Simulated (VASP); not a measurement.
# LiMg (P4/mmm) in VASP: notebook

The runs below take LiMg through single point, with r2SCAN.

All numbers are computed with VASP 6.6.1; they aren't measurements. Logs are shortened: lines on timing, memory, paths and dates and some standing lists are left out, and cuts for length are marked.

**1. The cell of the first run**

Symmetry: P4/mmm, No. 123, tetragonal system. Conventional cell: a = 3.179 Å, b = 3.179 Å, c = 4.012 Å, α = 90.00°, β = 90.00°, γ = 90.00°. Within 4.1 Å of Li (site symmetry 4/mmm) lie 8 Mg at 3.01 Å and 6 Li at 3.18 to 4.01 Å. Within 4.1 Å of Mg (site symmetry 4/mmm) lie 8 Li at 3.01 Å and 6 Mg at 3.18 to 4.01 Å.

**2. Single point, r2SCAN**

Input file POSCAR:

```
LiMg
1.0
    3.1789937972      0.0000000000      0.0000000000
    0.0000000000      3.1789937972      0.0000000000
    0.0000000000      0.0000000000      4.0117608079
Li Mg
1 1
Direct
    0.0000000000      0.0000000000      0.0000000000
    0.5000000000      0.5000000000      0.5000000000
```

Input file INCAR.step1:

```
SYSTEM = LiMg
  ALGO = Normal
  EDIFF = 1E-4
  ENCUT = 520
  GGA = PE
  ISMEAR = 0
  LASPH = .True.
  LCHARG = .False.
  LREAL = .False.
  LWAVE = .True.
  NBANDS = 10
  NELM = 60
  PREC = Accurate
  SIGMA = 0.15
```

Input file INCAR.step2:

```
SYSTEM = LiMg
  ALGO = Normal
  EDIFF = 1E-7
  ENCUT = 520
  ISIF = 2
  ISMEAR = 0
  ISTART = 1
  LASPH = .True.
  LCHARG = .True.
  LELF = .True.
  LMIXTAU = .True.
  LREAL = .False.
  LVHAR = .True.
  LWAVE = .False.
  METAGGA = R2SCAN
  NBANDS = 10
  NELM = 60
  PREC = Accurate
  SIGMA = 0.15
```

Input file KPOINTS:

```
k-points
0
Gamma
  16 16 16
  0 0 0
```

Potentials or basis: VASP PAW PBE potentials, release 64 (Li_sv, Mg).

On the command line:

```bash
$ cat potpaw_PBE.64/Li_sv/POTCAR potpaw_PBE.64/Mg/POTCAR > POTCAR
$ cp INCAR.step1 INCAR
$ mpirun -np 1 vasp_std > vasp.out
$ cp INCAR.step2 INCAR
$ mpirun -np 1 vasp_std > vasp.out
```

OUTCAR:

```text
SYSTEM = LiMg
   EDIFF = 1E-7
   ENCUT = 520
   ISIF = 2
   ISMEAR = 0
   ISTART = 1
   LASPH = .True.
   LREAL = .False.
   METAGGA = R2SCAN
   NELM = 60
   PREC = Accurate

 ion  position               nearest neighbor table
   1  0.000  0.000  0.000-   2 3.01   2 3.01   2 3.01   2 3.01   2 3.01   2 3.01   2 3.01   2 3.01

   2  0.500  0.500  0.500-   1 3.01   1 3.01   1 3.01   1 3.01   1 3.01   1 3.01   1 3.01   1 3.01

  LATTYP: Found a simple tetragonal cell.
 ALAT       =     3.1789937972
 C/A-ratio  =     1.2619593066

  Lattice vectors:

 A1 = (   3.1789937972,   0.0000000000,   0.0000000000)
 A2 = (   0.0000000000,   3.1789937972,   0.0000000000)
 A3 = (   0.0000000000,   0.0000000000,   4.0117608079)

Analysis of symmetry for initial positions (statically):
=====================================================================
 Subroutine PRICEL returns:
 Original cell was already a primitive cell.

 Routine SETGRP: Setting up the symmetry group for a
 simple tetragonal supercell.

 Subroutine GETGRP returns: Found 16 space group operations
 (whereof 16 operations were pure point group operations)
 out of a pool of 16 trial point group operations.

The static configuration has the point symmetry D_4h.

Analysis of symmetry for dynamics (positions and initial velocities):
=====================================================================
 Subroutine PRICEL returns:
 Original cell was already a primitive cell.

 Routine SETGRP: Setting up the symmetry group for a
 simple tetragonal supercell.

 Subroutine GETGRP returns: Found 16 space group operations
 (whereof 16 operations were pure point group operations)
 out of a pool of 16 trial point group operations.

The dynamic configuration has the point symmetry D_4h.

 Subroutine INISYM returns: Found 16 space group operations
 (whereof 16 operations are pure point group operations),
 and found     1 'primitive' translations

----------------------------------------------------------------------------------------

                                     Primitive cell

  volume of cell :      40.5429

  direct lattice vectors                    reciprocal lattice vectors
     3.178993797  0.000000000  0.000000000     0.314564942  0.000000000  0.000000000
     0.000000000  3.178993797  0.000000000     0.000000000  0.314564942  0.000000000
     0.000000000  0.000000000  4.011760808     0.000000000  0.000000000  0.249267104

  length of vectors
     3.178993797  3.178993797  4.011760808     0.314564942  0.314564942  0.249267104

  position of ions in fractional coordinates (direct lattice)
     0.000000000  0.000000000  0.000000000
     0.500000000  0.500000000  0.500000000

  ion indices of the primitive-cell ions
   primitive index   ion index
                 1           1
                 2           2

----------------------------------------------------------------------------------------

 KPOINTS: k-points

Automatic generation of k-mesh.
 Grid dimensions read from file:
 generate k-points for:   16   16   16

 Generating k-lattice:

  Cartesian coordinates                     Fractional coordinates (reciprocal lattice)
     0.019660309  0.000000000  0.000000000     0.062500000  0.000000000  0.000000000
     0.000000000  0.019660309  0.000000000     0.000000000  0.062500000  0.000000000
     0.000000000  0.000000000  0.015579194     0.000000000  0.000000000  0.062500000

  Length of vectors
     0.019660309  0.019660309  0.015579194

  Shift w.r.t. Gamma in fractional coordinates (k-lattice)
     0.000000000  0.000000000  0.000000000

 Subroutine IBZKPT returns following result:
 ===========================================

 Found    405 irreducible k-points:

 Following reciprocal coordinates:
            Coordinates               Weight
  0.000000  0.000000  0.000000      1.000000
  0.062500  0.000000  0.000000      4.000000
  0.125000  0.000000  0.000000      4.000000
  0.187500  0.000000  0.000000      4.000000
  0.250000  0.000000  0.000000      4.000000
  0.312500  0.000000  0.000000      4.000000
[... 16 lines left out ...]
  0.437500  0.125000  0.000000      8.000000
  0.500000  0.125000  0.000000      4.000000
 [... further k-points ...]
   k-points           NKPTS =    405   k-points in BZ     NKDIM =    405   number of bands    NBANDS=     10
   number of dos      NEDOS =    301   number of ions     NIONS =      2
   total plane-waves  NPLWV =  17280
   dimension x,y,z NGX =    24 NGY =   24 NGZ =   30
   dimension x,y,z NGXF=    48 NGYF=   48 NGZF=   60
   ions per type =               1   1
   NGX,Y,Z   is equivalent  to a cutoff of  12.55, 12.55, 12.43 a.u.
   NGXF,Y,Z  is equivalent  to a cutoff of  25.10, 25.10, 24.86 a.u.
 SYSTEM =  LiMg
   PREC   = accura    normal or accurate (medium, high low for compatibility)
   ISTART =      1    job   : 0-new  1-cont  2-samecut
   ICHARG =      0    charge: 1-file 2-atom 10-const
   ISPIN  =      1    spin polarized calculation?
   LNONCOLLINEAR =      F non collinear calculations
   LSORBIT =      F    spin-orbit coupling
   LASPH  =      T    aspherical Exc in radial PAW
   ENCUT  =  520.0 eV  38.22 Ry    6.18 a.u.   5.91  5.91  7.46*2*pi/ulx,y,z
   NELM   =     60;   NELMIN=  2; NELMDL=  0     # of ELM steps
   EDIFF  = 0.1E-06   stopping-criterion for ELM
   LREAL  =      F    real-space projection
   EDIFFG = 0.1E-05   stopping-criterion for IOM
   NSW    =      0    number of steps for IOM
   IBRION =     -1    ionic relax: 0-MD 1-quasi-New 2-CG
   NFREE  =      0    steps in history (QN), initial steepest desc. (CG)
   ISIF   =      2    stress and relaxation
   ISYM   =      2    0-nonsym 1-usesym 2-fastsym
   POTIM  = 0.5000    time-step for ionic-motion
   TEBEG  =    0.0;   TEEND  =   0.0 temperature during run
   PSTRESS=    0.0 pullay stress
   NELECT =       5.0000    total number of electrons
   NUPDOWN=      -1.0000    fix difference up-down
   EMIN   =  10.00;   EMAX   =-10.00  energy-range for DOS
   EFERMI =   0.00;   METHOD = LEGACY
   ISMEAR =     0;   SIGMA  =   0.15  broadening in eV -4-tet -1-fermi 0-gaus
   EFERMI_NEDOS =   21; number of points for ismear=-14 and -15
   IALGO  =     38    algorithm
   IMIX   =      4    mixing-type and parameters
     AMIX     =   0.40;   BMIX     =  1.00
     AMIX_MAG =   1.60;   BMIX_MAG =  1.00
  volume/ion in A,a.u.               =      20.27       136.80
  Fermi-wavevector in a.u.,A,eV,Ry     =   0.814879  1.539899  9.034657  0.664029
  Thomas-Fermi vector in A             =   1.924866
   LORBIT       =      0    0 simple, 1 ext, 2 COOP (PROOUT), +10 PAW based schemes
   METAGGA = R2SCAN    functional components
   LHFCALC =     F    Hartree Fock is set to
   AEXX    =    0.0000 exact exchange contribution
   IVDW    =     0    specifies the selected vdW correction
   LEPSILON=     F    determine dielectric tensor
   LRPA    =     F    only Hartree local field effects (RPA)
 non-spin polarized calculation
 Gauss-broadening in eV      SIGMA  =   0.15
  energy-cutoff  :      520.00
  volume of cell :       40.54
 maximum number of plane-waves:      1124
 NGX is ok and might be reduce to    24
   NGX = 11   NGY = 11   NGZ = 15

 number of electron       4.9999990 magnetization

 Free energy of the ion-electron system (eV)
  ---------------------------------------------------
  ext. energy  EPLUGINS =         0.00000000
  ---------------------------------------------------
  free energy    TOTEN  =        -6.61889600 eV

  energy without entropy =       -6.61115493  energy(sigma->0) =       -6.61502547

 E-fermi :   1.7952     XC(G=0):  -8.5394

 val. band max:        1.7924837754   @ k =   0.3750   0.1250   0.2500
 cond. band min:       1.8154931223   @ k =   0.4375   0.2500   0.5000
 fundamental gap:      0.0230093468
 Fermi energy:         1.7951902047

 k-point     1 :       0.0000    0.0000    0.0000
  band No.  band energies     occupation
      1     -45.8438      2.00000
      2      -4.1981      2.00000
      3       3.8517      0.00000
      4       6.0081      0.00000
      5       9.4683      0.00000
      6       9.4683      0.00000
      7       9.5195      0.00000
      8      15.4349      0.00000
      9      18.1993      0.00000
     10      18.1993      0.00000

 k-point     2 :       0.0625    0.0000    0.0000
  band No.  band energies     occupation
      1     -45.8436      2.00000
      2      -4.1418      2.00000
      3       3.9093      0.00000
      4       5.9794      0.00000
      5       8.2225      0.00000
      6       9.5233      0.00000
      7      10.7608      0.00000
      8      15.5886      0.00000
      9      16.8235      0.00000
     10      17.8271      0.00000

 k-point     3 :       0.1250    0.0000    0.0000
  band No.  band energies     occupation
      1     -45.8431      2.00000
      2      -3.9733      2.00000
      3       4.0820      0.00000
      4       5.6956      0.00000
      5       7.2826      0.00000
      6       9.6880      0.00000
      7      11.8524      0.00000
      8      15.2351      0.00000
      9      15.7649      0.00000
     10      17.1204      0.00000

 k-point     4 :       0.1875    0.0000    0.0000
  band No.  band energies     occupation
      1     -45.8424      2.00000
      2      -3.6935      2.00000
      3       4.3697      0.00000
      4       4.7959      0.00000
      5       7.0951      0.00000
      6       9.9614      0.00000
      7      12.6888      0.00000
      8      13.7032      0.00000
      9      15.0428      0.00000
     10      17.7260      0.00000
[... 222 lines left out ...]
 k-point    22 :       0.3750    0.1250    0.0000
  band No.  band energies     occupation
      1     -45.8393      2.00000
      2      -1.9902      2.00000
      3       1.6029      1.93020
      4       6.1431      0.00000
      5       7.7893      0.00000
      6       9.9706      0.00000
      7      10.0789      0.00000
      8      11.8102      0.00000
      9      13.1645      0.00000
     10      16.6741      0.00000

 k-point    23 :       0.4375    0.1250    0.0000
  band No.  band energies     occupation
      1     -45.8388      2.00000
      2      -1.3257      2.00000
      3       0.6450      2.00000
      4       6.8532      0.00000
      5       8.4847      0.00000
      6       8.9118      0.00000
      7      10.1045      0.00000
      8      11.2374      0.00000
      9      12.4842      0.00000
     10      17.2533      0.00000

 k-point    24 :       0.5000    0.1250    0.0000
  band No.  band energies     occupation
      1     -45.8387      2.00000
      2      -0.8509      2.00000
      3       0.0717      2.00000
      4       7.3870      0.00000
      5       8.2617      0.00000
      6       9.0023      0.00000
      7       9.7120      0.00000
      8      11.2750      0.00000
      9      12.1422      0.00000
     10      17.7409      0.00000

 [... further k-points ...]

------------------------ aborting loop because EDIFF is reached ----------------------------------------

  FORCE on cell =-STRESS in cart. coord.  units (eV):
  Direction    XX          YY          ZZ          XY          YZ          ZX
  --------------------------------------------------------------------------------------
  -------------------------------------------------------------------------------------
  Total        0.1684668      0.1684668     -0.1655775      0.0000000      0.0000000     -0.0000000
  in kB        6.6574887      6.6574887     -6.5433116      0.0000000      0.0000000     -0.0000000
  external PRESSURE =       2.2572219 kB  Pullay stress =       0.0000000 kB

 VOLUME and BASIS-vectors are now :
 -----------------------------------------------------------------------------
  energy-cutoff  :      520.00
  volume of cell :       40.54
      direct lattice vectors                 reciprocal lattice vectors
     3.178993797  0.000000000  0.000000000     0.314564942  0.000000000  0.000000000
     0.000000000  3.178993797  0.000000000     0.000000000  0.314564942  0.000000000
     0.000000000  0.000000000  4.011760808     0.000000000  0.000000000  0.249267104

 POSITION                                       TOTAL-FORCE (eV/Angst)
 -----------------------------------------------------------------------------------
      0.00000      0.00000      0.00000         0.000000      0.000000      0.000000
      1.58950      1.58950      2.00588         0.000000      0.000000      0.000000
 -----------------------------------------------------------------------------------
    total drift:                                0.000000     -0.000000      0.000000

  FREE ENERGIE OF THE ION-ELECTRON SYSTEM (eV)
  ---------------------------------------------------
  free  energy   TOTEN  =        -6.6188960033 eV

  energy  without entropy=       -6.6111549270  energy(sigma->0) =       -6.61502547
```

It took 3.1 min on 1 thread of Intel Xeon 6975P-C (Granite Rapids), shared host; peak memory 0.29 GiB.

Results:

| Item | Value |
| --- | --- |
| Free energy | -6.6189 eV |
| Band gap on the k mesh | zero (an odd number of electrons rules out a gap without spin polarisation) |

Levels at points of the mesh, in eV from the Fermi level:
```csv
k point,band 1,band 2,band 3,band 4,band 5,band 6,band 7
"(0.00, 0.00, 0.00)",-47.64,-5.99,2.06,4.21,7.67,7.67,7.72
"(0.50, 0.00, 0.00)",-47.63,-2.89,-1.91,5.35,6.25,7.19,9.13
"(0.50, 0.50, 0.00)",-47.63,0.25,0.25,1.96,2.82,8.98,9.58
"(0.00, 0.00, 0.50)",-47.64,-4.56,-2.74,9.18,9.53,9.53,10.39
"(0.50, 0.00, 0.50)",-47.63,-1.15,-0.71,-0.09,2.08,12.60,13.40
"(0.50, 0.50, 0.50)",-47.63,2.57,2.57,2.64,2.65,2.65,3.62
```

Caveat: the cutoff is under 1.25 times the usual one of these potentials, so pressure, stress and relaxed cells hold a basis-set (Pulay) error; the PAW data sets were made with another functional, which shifts forces and pressure a little.

**3. Single point, r2SCAN**

Input file POSCAR:

```
LiMg
1.0
    3.2725468111      0.0000000000      0.0000000000
    0.0000000000      3.2725468111      0.0000000000
    0.0000000000      0.0000000000      3.7856691624
Li Mg
1 1
Direct
    0.0000000000      0.0000000000      0.0000000000
    0.5000000000      0.5000000000      0.5000000000
```

Input file INCAR.step1:

```
PREC = Accurate
ENCUT = 520
ISMEAR = 0
SIGMA = 0.15
LREAL = F
LASPH = T
NELM = 80
NBANDS = 10
GGA = PE
ALGO = Normal
EDIFF = 1E-4
LWAVE = T
LCHARG = F
```

Input file INCAR.step2:

```
PREC = Accurate
ENCUT = 520
EDIFF = 1E-7
ISMEAR = 0
SIGMA = 0.15
LREAL = F
LASPH = T
NELM = 80
ALGO = Normal
ISIF = 2
LWAVE = F
LCHARG = F
METAGGA = R2SCAN
LMIXTAU = T
NBANDS = 10
ISTART = 1
```

Input file KPOINTS:

```
regular mesh
0
Gamma
  16 16 16
```

Potentials or basis: VASP PAW PBE potentials, release 64 (Li_sv, Mg).

On the command line:

```bash
$ cat potpaw_PBE.64/Li_sv/POTCAR potpaw_PBE.64/Mg/POTCAR > POTCAR
$ cp INCAR.step1 INCAR
$ mpirun -np 1 vasp_std > vasp.out
$ cp INCAR.step2 INCAR
$ mpirun -np 1 vasp_std > vasp.out
```

Run time: 3.4 min. Hardware: 1 thread of Intel Xeon 6975P-C (Granite Rapids), shared host; peak memory 0.29 GiB.

It converged, with:

```
Free energy            : -6.6387 eV
Band gap on the k mesh : zero (an odd number of electrons rules out a gap without spin polarisation)
```

Levels at points of the mesh, in eV from the Fermi level:
| k point | band 1 | band 2 | band 3 | band 4 | band 5 | band 6 | band 7 | band 8 |
| --- | --- | --- | --- | --- | --- | --- | --- | --- |
| (0.00, 0.00, 0.00) | -47.63 | -5.93 | 3.22 | 5.04 | 6.83 | 6.83 | 7.14 | 13.16 |
| (0.50, 0.00, 0.00) | -47.63 | -3.10 | -1.99 | 6.25 | 7.21 | 7.98 | 9.61 | 9.84 |
| (0.50, 0.50, 0.00) | -47.62 | -0.09 | -0.09 | 1.41 | 2.65 | 9.58 | 10.34 | 10.34 |
| (0.00, 0.00, 0.50) | -47.63 | -4.17 | -2.53 | 8.94 | 8.94 | 8.98 | 9.88 | 9.88 |
| (0.50, 0.00, 0.50) | -47.63 | -0.97 | -0.70 | 0.09 | 2.15 | 11.91 | 12.83 | 13.24 |
| (0.50, 0.50, 0.50) | -47.62 | 2.54 | 2.54 | 2.57 | 2.60 | 2.60 | 3.28 | 5.34 |

Caveat: the cutoff is under 1.25 times the usual one of these potentials, so pressure, stress and relaxed cells hold a basis-set (Pulay) error; the PAW data sets were made with another functional, which shifts forces and pressure a little.

The gap in the log of VASP goes by the Fermi energy; the results here count the filled bands.